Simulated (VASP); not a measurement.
# ZrPbO3 in VASP: a series of runs

Runs on ZrPbO3. Level: PBEsol. Tasks: single point.

All numbers are computed with VASP 6.6.1; they aren't measurements. Logs are shortened: lines on timing, memory, paths and dates and some standing lists are left out, and cuts for length are marked.

## 1. The cell of the first run

Symmetry: Pm-3m, No. 221, cubic system. The conventional cell has a = 4.377 Å, b = 4.377 Å, c = 4.377 Å, α = 90.00°, β = 90.00°, γ = 90.00°. Zr (site symmetry m-3m) has 6 O at 2.19 Å within 2.9 Å. Within 4.1 Å of Pb (site symmetry m-3m) lie 12 O at 3.10 Å and 8 Zr at 3.79 Å. O (site symmetry 4/mmm) has 2 Zr at 2.19 Å within 2.9 Å.

## 2. Single point, PBEsol (strain +0.040 along x and y, +0.040 along z)

Contents of INCAR:

```
  PREC = Accurate
  ENCUT = 520
  EDIFF = 1E-6
  ISMEAR = 0
  SIGMA = 0.05
  LREAL = False
  LASPH = True
  NELM = 80
  ALGO = Normal
  ISIF = 2
  LWAVE = False
  LCHARG = True
  GGA = PS
  LELF = True
  LVHAR = True
  NBANDS = 30
```

Contents of KPOINTS:

```
Automatic mesh
0
Gamma
  6 6 6
```

Contents of POSCAR:

```
ZrPbO3
1.0
    4.3772903200      0.0000000000      0.0000000000
    0.0000000000      4.3772903200      0.0000000000
    0.0000000000      0.0000000000      4.3772903200
Zr Pb O
1 1 3
Direct
    0.0000000000      0.0000000000      0.0000000000
    0.5000000000      0.5000000000      0.5000000000
    0.5000000000      0.0000000000      0.0000000000
    0.0000000000      0.0000000000      0.5000000000
    0.0000000000      0.5000000000      0.0000000000
```

Potentials or basis: VASP PAW PBE potentials, release 64 (Zr_sv, Pb_d, O).

On the command line:

```console
cat potpaw_PBE.64/Zr_sv/POTCAR potpaw_PBE.64/Pb_d/POTCAR potpaw_PBE.64/O/POTCAR > POTCAR
mpirun -np 1 vasp_std > vasp.out
```

OUTCAR:

```text
PREC = Accurate
   ENCUT = 520
   EDIFF = 1E-6
   ISMEAR = 0
   LREAL = False
   LASPH = True
   NELM = 80
   ISIF = 2
   GGA = PS

 ion  position               nearest neighbor table
   1  0.000  0.000  0.000-   3 2.19   4 2.19   5 2.19   4 2.19   5 2.19   3 2.19   2 3.79   2 3.79
                             2 3.79   2 3.79   2 3.79   2 3.79   2 3.79   2 3.79
   2  0.500  0.500  0.500-   1 3.79   1 3.79   1 3.79   1 3.79   1 3.79   1 3.79   1 3.79   1 3.79

   3  0.500  0.000  0.000-   1 2.19   1 2.19
   4  0.000  0.000  0.500-   1 2.19   1 2.19
   5  0.000  0.500  0.000-   1 2.19   1 2.19

  LATTYP: Found a simple cubic cell.
 ALAT       =     4.3772903200

  Lattice vectors:

 A1 = (   4.3772903200,   0.0000000000,   0.0000000000)
 A2 = (   0.0000000000,   4.3772903200,   0.0000000000)
 A3 = (   0.0000000000,   0.0000000000,   4.3772903200)

Analysis of symmetry for initial positions (statically):
=====================================================================
 Subroutine PRICEL returns:
 Original cell was already a primitive cell.

 Routine SETGRP: Setting up the symmetry group for a
 simple cubic supercell.

 Subroutine GETGRP returns: Found 48 space group operations
 (whereof 48 operations were pure point group operations)
 out of a pool of 48 trial point group operations.

The static configuration has the point symmetry O_h .

Analysis of symmetry for dynamics (positions and initial velocities):
=====================================================================
 Subroutine PRICEL returns:
 Original cell was already a primitive cell.

 Routine SETGRP: Setting up the symmetry group for a
 simple cubic supercell.

 Subroutine GETGRP returns: Found 48 space group operations
 (whereof 48 operations were pure point group operations)
 out of a pool of 48 trial point group operations.

The dynamic configuration has the point symmetry O_h .

 Subroutine INISYM returns: Found 48 space group operations
 (whereof 48 operations are pure point group operations),
 and found     1 'primitive' translations

----------------------------------------------------------------------------------------

                                     Primitive cell

  volume of cell :      83.8718

  direct lattice vectors                    reciprocal lattice vectors
     4.377290320  0.000000000  0.000000000     0.228451834  0.000000000  0.000000000
     0.000000000  4.377290320  0.000000000     0.000000000  0.228451834  0.000000000
     0.000000000  0.000000000  4.377290320     0.000000000  0.000000000  0.228451834

  length of vectors
     4.377290320  4.377290320  4.377290320     0.228451834  0.228451834  0.228451834

  position of ions in fractional coordinates (direct lattice)
     0.000000000  0.000000000  0.000000000
     0.500000000  0.500000000  0.500000000
     0.500000000  0.000000000  0.000000000
     0.000000000  0.000000000  0.500000000
     0.000000000  0.500000000  0.000000000

  ion indices of the primitive-cell ions
   primitive index   ion index
                 1           1
                 2           2
                 3           3
                 4           4
                 5           5

----------------------------------------------------------------------------------------

 KPOINTS: Automatic mesh

Automatic generation of k-mesh.
 Grid dimensions read from file:
 generate k-points for:    6    6    6

 Generating k-lattice:

  Cartesian coordinates                     Fractional coordinates (reciprocal lattice)
     0.038075306  0.000000000  0.000000000     0.166666667  0.000000000  0.000000000
     0.000000000  0.038075306  0.000000000     0.000000000  0.166666667  0.000000000
     0.000000000  0.000000000  0.038075306     0.000000000  0.000000000  0.166666667

  Length of vectors
     0.038075306  0.038075306  0.038075306

  Shift w.r.t. Gamma in fractional coordinates (k-lattice)
     0.000000000  0.000000000  0.000000000

 Subroutine IBZKPT returns following result:
 ===========================================

 Found     20 irreducible k-points:

 Following reciprocal coordinates:
            Coordinates               Weight
  0.000000  0.000000  0.000000      1.000000
  0.166667  0.000000  0.000000      6.000000
  0.333333  0.000000  0.000000      6.000000
  0.500000  0.000000  0.000000      3.000000
  0.166667  0.166667  0.000000     12.000000
  0.333333  0.166667  0.000000     24.000000
[... 12 lines left out ...]
  0.500000  0.500000  0.333333      6.000000
  0.500000  0.500000  0.500000      1.000000
   k-points           NKPTS =     20   k-points in BZ     NKDIM =     20   number of bands    NBANDS=     30
   number of dos      NEDOS =    301   number of ions     NIONS =      5
   total plane-waves  NPLWV =  46656
   dimension x,y,z NGX =    36 NGY =   36 NGZ =   36
   dimension x,y,z NGXF=    72 NGYF=   72 NGZF=   72
   ions per type =               1   1   3
   NGX,Y,Z   is equivalent  to a cutoff of  13.67, 13.67, 13.67 a.u.
[... 32 lines left out ...]
  volume/ion in A,a.u.               =      16.77       113.20
  Fermi-wavevector in a.u.,A,eV,Ry     =   1.320344  2.495088 23.719143  1.743308
  Thomas-Fermi vector in A             =   2.450177
   LORBIT       =      0    0 simple, 1 ext, 2 COOP (PROOUT), +10 PAW based schemes
   GGA     = PS    functional components
   LHFCALC =     F    Hartree Fock is set to
   AEXX    =    0.0000 exact exchange contribution
   IVDW    =     0    specifies the selected vdW correction
   LEPSILON=     F    determine dielectric tensor
   LRPA    =     F    only Hartree local field effects (RPA)
 non-spin polarized calculation
 Gauss-broadening in eV      SIGMA  =   0.05
  energy-cutoff  :      520.00
  volume of cell :       83.87
 maximum number of plane-waves:      2301
 NGX is ok and might be reduce to    36
   NGX = 17   NGY = 17   NGZ = 17

 number of electron      43.9999976 magnetization

 Free energy of the ion-electron system (eV)
  ---------------------------------------------------
  ext. energy  EPLUGINS =         0.00000000
  ---------------------------------------------------
  free energy    TOTEN  =       -40.21045527 eV

  energy without entropy =      -40.21045527  energy(sigma->0) =      -40.21045527

 E-fermi :   4.3187     XC(G=0): -10.4377

 val. band max:        3.9245913332   @ k =   0.5000   0.5000   0.0000
 cond. band min:       5.7946814870   @ k =   0.5000   0.0000   0.0000
 fundamental gap:      1.8700901538
 Fermi energy:         4.3187397577

 k-point     1 :       0.0000    0.0000    0.0000
  band No.  band energies     occupation
      1     -43.8345      2.00000
      2     -21.8704      2.00000
      3     -21.8704      2.00000
      4     -21.8704      2.00000
      5     -12.3227      2.00000
      6     -12.3227      2.00000
[... 22 lines left out ...]
     29       9.9207      0.00000
     30       9.9207      0.00000

 k-point     2 :       0.1667    0.0000    0.0000
  band No.  band energies     occupation
      1     -43.8341      2.00000
      2     -21.9032      2.00000
      3     -21.8696      2.00000
      4     -21.8696      2.00000
      5     -12.3008      2.00000
      6     -12.3005      2.00000
[... 22 lines left out ...]
     29       9.9440      0.00000
     30      10.6754      0.00000

 k-point     3 :       0.3333    0.0000    0.0000
  band No.  band energies     occupation
      1     -43.8333      2.00000
      2     -21.9675      2.00000
      3     -21.8682      2.00000
      4     -21.8682      2.00000
      5     -12.2542      2.00000
      6     -12.2511      2.00000
[... 22 lines left out ...]
     29       9.9824      0.00000
     30      11.7133      0.00000

 k-point     4 :       0.5000    0.0000    0.0000
  band No.  band energies     occupation
      1     -43.8330      2.00000
      2     -21.9989      2.00000
      3     -21.8674      2.00000
      4     -21.8674      2.00000
      5     -12.2288      2.00000
      6     -12.2216      2.00000
[... 484 lines left out ...]
     29      12.8165      0.00000
     30      13.5558      0.00000

 k-point    19 :       0.5000    0.5000    0.3333
  band No.  band energies     occupation
      1     -43.8303      2.00000
      2     -21.9924      2.00000
      3     -21.9924      2.00000
      4     -21.9604      2.00000
      5     -12.3103      2.00000
      6     -12.2701      2.00000
[... 22 lines left out ...]
     29      12.8575      0.00000
     30      13.9211      0.00000

 k-point    20 :       0.5000    0.5000    0.5000
  band No.  band energies     occupation
      1     -43.8300      2.00000
      2     -21.9916      2.00000
      3     -21.9916      2.00000
      4     -21.9916      2.00000
      5     -12.2899      2.00000
      6     -12.2899      2.00000
[... 22 lines left out ...]
     29      13.2198      0.00000
     30      13.2198      0.00000

------------------------ aborting loop because EDIFF is reached ----------------------------------------

  FORCE on cell =-STRESS in cart. coord.  units (eV):
  Direction    XX          YY          ZZ          XY          YZ          ZX
  --------------------------------------------------------------------------------------
  -------------------------------------------------------------------------------------
  Total      -10.1919594    -10.1919594    -10.1919594      0.0000000      0.0000000      0.0000000
  in kB     -194.6938413   -194.6938413   -194.6938413      0.0000000      0.0000000      0.0000000
  external PRESSURE =    -194.6938413 kB  Pullay stress =       0.0000000 kB

 VOLUME and BASIS-vectors are now :
 -----------------------------------------------------------------------------
  energy-cutoff  :      520.00
  volume of cell :       83.87
      direct lattice vectors                 reciprocal lattice vectors
     4.377290320  0.000000000  0.000000000     0.228451834  0.000000000  0.000000000
     0.000000000  4.377290320  0.000000000     0.000000000  0.228451834  0.000000000
     0.000000000  0.000000000  4.377290320     0.000000000  0.000000000  0.228451834

 POSITION                                       TOTAL-FORCE (eV/Angst)
 -----------------------------------------------------------------------------------
      0.00000      0.00000      0.00000         0.000000      0.000000      0.000000
      2.18865      2.18865      2.18865         0.000000      0.000000      0.000000
      2.18865      0.00000      0.00000         0.000000      0.000000      0.000000
      0.00000      0.00000      2.18865         0.000000      0.000000      0.000000
      0.00000      2.18865      0.00000         0.000000      0.000000      0.000000
 -----------------------------------------------------------------------------------
    total drift:                                0.000000      0.000000     -0.000000

  FREE ENERGIE OF THE ION-ELECTRON SYSTEM (eV)
  ---------------------------------------------------
  free  energy   TOTEN  =       -40.2104552740 eV

  energy  without entropy=      -40.2104552740  energy(sigma->0) =      -40.21045527
```

Wall time 94 s (1 thread of Intel Xeon 8259CL, shared host); peak memory 0.23 GiB.

Results:

```yaml
Free_energy: -40.2105 eV
Pressure: -19.5 GPa
Band_gap_on_the_k_mesh: 1.87 eV (least direct gap 2.23 eV)
```

Levels at points of the mesh, in eV from the valence-band top:
```
           k point  band 19  band 20  band 21  band 22  band 23  band 24  band 25  band 26
(0.00, 0.00, 0.00)    -0.80    -0.58    -0.58    -0.58     3.17     3.17     3.17     5.30
(0.50, 0.00, 0.00)    -1.01    -0.54    -0.54    -0.36     1.87     3.22     4.25     4.25
(0.50, 0.50, 0.00)    -1.72    -1.72    -1.09     0.00     3.67     3.67     3.68     4.88
(0.50, 0.50, 0.50)    -3.43    -0.01    -0.01    -0.01     4.69     4.69     4.69     5.90
```

Caveat: the cell differs from its parent crystal (strain +0.040 along x and y, +0.040 along z); the cell stands under tension; the PAW data sets were made with another functional, which shifts forces and pressure a little; spin-orbit coupling is left out, which moves the levels of the heavy elements.

## 3. Single point, PBEsol (strain +0.080 along x and y, +0.080 along z)

Contents of INCAR:

```
PREC = Accurate ; ENCUT = 520
EDIFF = 1E-6 ; ISMEAR = 0
SIGMA = 0.05 ; LREAL = False
LASPH = True ; NELM = 60
ALGO = Normal ; ISIF = 2
LWAVE = False ; LCHARG = False
GGA = PS ; NBANDS = 30
```

Contents of KPOINTS:

```
regular mesh
0
Gamma
  6 6 6
```

POSCAR: that of step 2 with these lines changed.

```diff
@@ -2,5 +2,5 @@
 1.0
-    4.3772903200      0.0000000000      0.0000000000
-    0.0000000000      4.3772903200      0.0000000000
-    0.0000000000      0.0000000000      4.3772903200
+    4.5456476400      0.0000000000      0.0000000000
+    0.0000000000      4.5456476400      0.0000000000
+    0.0000000000      0.0000000000      4.5456476400
 Zr Pb O
```

Potentials or basis: VASP PAW PBE potentials, release 64 (Zr_sv, Pb_d, O).

On the command line:

```console
cat potpaw_PBE.64/Zr_sv/POTCAR potpaw_PBE.64/Pb_d/POTCAR potpaw_PBE.64/O/POTCAR > POTCAR
mpirun -np 1 vasp_std > vasp.out
```

Run time: 92 s. Hardware: 1 thread of Intel Xeon 8259CL, shared host; peak memory 0.24 GiB.

Results (log left out):

* Free energy: -38.7828 eV
* Pressure: -25.5 GPa
* Band gap on the k mesh: 1.59 eV (least direct gap 2.09 eV)

Levels at points of the mesh, in eV from the valence-band top:
```tsv
k point	band 20	band 21	band 22	band 23	band 24	band 25
(0.00, 0.00, 0.00)	-0.62	-0.62	-0.62	2.80	2.80	2.80
(0.50, 0.00, 0.00)	-0.53	-0.53	-0.50	1.59	2.84	3.72
(0.50, 0.50, 0.00)	-1.49	-1.21	0.00	3.20	3.20	3.27
(0.50, 0.50, 0.50)	-0.01	-0.01	-0.01	4.08	4.08	4.08
```

Caveat: the cell differs from its parent crystal (strain +0.080 along x and y, +0.080 along z); the cell stands under tension; the PAW data sets were made with another functional, which shifts forces and pressure a little; spin-orbit coupling is left out, which moves the levels of the heavy elements.

## 4. Single point, PBEsol (strain -0.080 along x and y, -0.040 along z)

Contents of INCAR:

```
SYSTEM = ZrPbO3
PREC = Accurate
ENCUT = 520
EDIFF = 1E-7
ISMEAR = 0
SIGMA = 0.05
LREAL = .FALSE.
LASPH = .TRUE.
NELM = 80
ALGO = Normal
ISIF = 2
LWAVE = .FALSE.
LCHARG = .FALSE.
GGA = PS
NBANDS = 30
```

Contents of KPOINTS:

```
regular mesh
0
G
  6 6 6
  0 0 0
```

POSCAR: that of step 3 with these lines changed.

```diff
@@ -2,5 +2,5 @@
 1.0
-    4.5456476400      0.0000000000      0.0000000000
-    0.0000000000      4.5456476400      0.0000000000
-    0.0000000000      0.0000000000      4.5456476400
+    3.8722183600      0.0000000000      0.0000000000
+    0.0000000000      3.8722183600      0.0000000000
+    0.0000000000      0.0000000000      4.0405756800
 Zr Pb O
```

On the command line:

```console
cat potpaw_PBE.64/Zr_sv/POTCAR potpaw_PBE.64/Pb_d/POTCAR potpaw_PBE.64/O/POTCAR > POTCAR
mpirun -np 1 vasp_std > vasp.out
```

It took 2.2 min on 1 thread of Intel Xeon 8259CL, shared host; peak memory 0.22 GiB.

Results (log left out):

```yaml
Free_energy: -39.8809 eV
Pressure: 39.3 GPa
Band_gap_on_the_k_mesh: 2.16 eV
```

Stress tensor (GPa, compression positive):
```
45.45  0.00  0.00
 0.00 45.45  0.00
 0.00  0.00 26.96
```

Levels at points of the mesh, in eV from the valence-band top:
| k point | band 18 | band 19 | band 20 | band 21 | band 22 | band 23 | band 24 | band 25 | band 26 | band 27 |
| --- | --- | --- | --- | --- | --- | --- | --- | --- | --- | --- |
| (0.00, 0.00, 0.00) | -1.88 | -1.88 | -0.81 | -0.41 | -0.41 | 3.52 | 3.52 | 3.64 | 6.97 | 7.35 |
| (0.50, 0.00, 0.00) | -2.18 | -2.08 | -0.88 | -0.46 | 0.00 | 2.16 | 3.56 | 5.29 | 5.55 | 7.48 |
| (0.50, 0.50, 0.00) | -3.30 | -3.30 | -2.10 | -1.09 | -0.48 | 4.05 | 4.87 | 4.87 | 6.66 | 6.66 |
| (0.00, 0.00, 0.50) | -2.16 | -2.16 | -0.46 | -0.46 | -0.23 | 2.45 | 3.64 | 5.31 | 5.31 | 7.38 |
| (0.50, 0.00, 0.50) | -3.19 | -2.86 | -1.67 | -0.59 | -0.58 | 4.50 | 4.50 | 4.73 | 6.06 | 6.69 |
| (0.50, 0.50, 0.50) | -4.87 | -4.06 | -0.72 | -0.72 | -0.52 | 6.16 | 6.16 | 6.20 | 8.08 | 8.08 |

Caveat: the cell differs from its parent crystal (strain -0.080 along x and y, -0.040 along z); the cell stands under pressure; the PAW data sets were made with another functional, which shifts forces and pressure a little; spin-orbit coupling is left out, which moves the levels of the heavy elements.

## 5. Single point, PBEsol (strain -0.040 along x and y, -0.080 along z)

Contents of INCAR:

```
  PREC = Accurate
  ENCUT = 520
  EDIFF = 1E-6
  ISMEAR = 0
  SIGMA = 0.05
  LREAL = False
  LASPH = True
  NELM = 80
  ALGO = Normal
  ISIF = 2
  LWAVE = False
  LCHARG = False
  GGA = PS
  NBANDS = 30
```

Contents of KPOINTS:

```
Automatic mesh
0
Gamma
  6 6 6
```

POSCAR: that of step 4 with these lines changed.

```diff
@@ -2,5 +2,5 @@
 1.0
-    3.8722183600      0.0000000000      0.0000000000
-    0.0000000000      3.8722183600      0.0000000000
-    0.0000000000      0.0000000000      4.0405756800
+    4.0405756800      0.0000000000      0.0000000000
+    0.0000000000      4.0405756800      0.0000000000
+    0.0000000000      0.0000000000      3.8722183600
 Zr Pb O
```

On the command line:

```console
cat potpaw_PBE.64/Zr_sv/POTCAR potpaw_PBE.64/Pb_d/POTCAR potpaw_PBE.64/O/POTCAR > POTCAR
mpirun -np 1 vasp_std > vasp.out
```

Wall time 2 min (1 thread of Intel Xeon 8259CL, shared host); peak memory 0.22 GiB.

The run converged. Its results:

```yaml
Free_energy: -40.4154 eV
Pressure: 26.5 GPa
Band_gap_on_the_k_mesh: 2.03 eV
```

Stress tensor (GPa, compression positive):
```
20.67  0.00  0.00
 0.00 20.67  0.00
 0.00  0.00 38.15
```

Levels at points of the mesh, in eV from the valence-band top:
```
           k point  band 19  band 20  band 21  band 22  band 23  band 24  band 25  band 26
(0.00, 0.00, 0.00)    -1.62    -0.68    -0.68    -0.31     3.48     3.61     3.61     6.85
(0.50, 0.00, 0.00)    -1.89    -0.75    -0.37    -0.18     2.33     3.63     5.14     5.36
(0.50, 0.50, 0.00)    -2.69    -1.47    -0.54    -0.50     4.44     4.44     4.61     6.10
(0.00, 0.00, 0.50)    -1.96    -0.75    -0.75     0.00     2.03     3.55     5.27     5.27
(0.50, 0.00, 0.50)    -2.80    -1.98    -0.97    -0.40     4.16     4.51     4.80     6.07
(0.50, 0.50, 0.50)    -3.97    -0.59    -0.49    -0.49     5.91     6.04     6.04     7.62
```

Caveat: the cell differs from its parent crystal (strain -0.040 along x and y, -0.080 along z); the cell stands under pressure; the PAW data sets were made with another functional, which shifts forces and pressure a little; spin-orbit coupling is left out, which moves the levels of the heavy elements. A k mesh can miss the band edges.

## 6. Overview

| cell | gap on the mesh (eV) | pressure (GPa) |
| --- | --- | --- |
| a = 4.377 Å, 5 atoms | 1.87 | -19.5 |
| a = 4.546 Å, 5 atoms | 1.59 | -25.5 |
| a = 3.872, b = 3.872, c = 4.041 Å, 5 atoms | 2.16 | 39.3 |
| a = 4.041, b = 4.041, c = 3.872 Å, 5 atoms | 2.03 | 26.5 |

Alike in all rows: task single point; level PBEsol; potentials or basis VASP PAW PBE potentials, release 64 (Zr_sv, Pb_d, O); no spin polarisation; k mesh 6 × 6 × 6; cutoff (eV) 520; smearing gaussian 0.05 eV.

Caveats: the PAW data sets were made with another functional, which shifts forces and pressure a little; spin-orbit coupling is left out, which moves the levels of the heavy elements; the cell stands under tension (at least some runs); the cell stands under pressure (at least some runs).

Absolute energies hang on the potentials; compare differences alone.
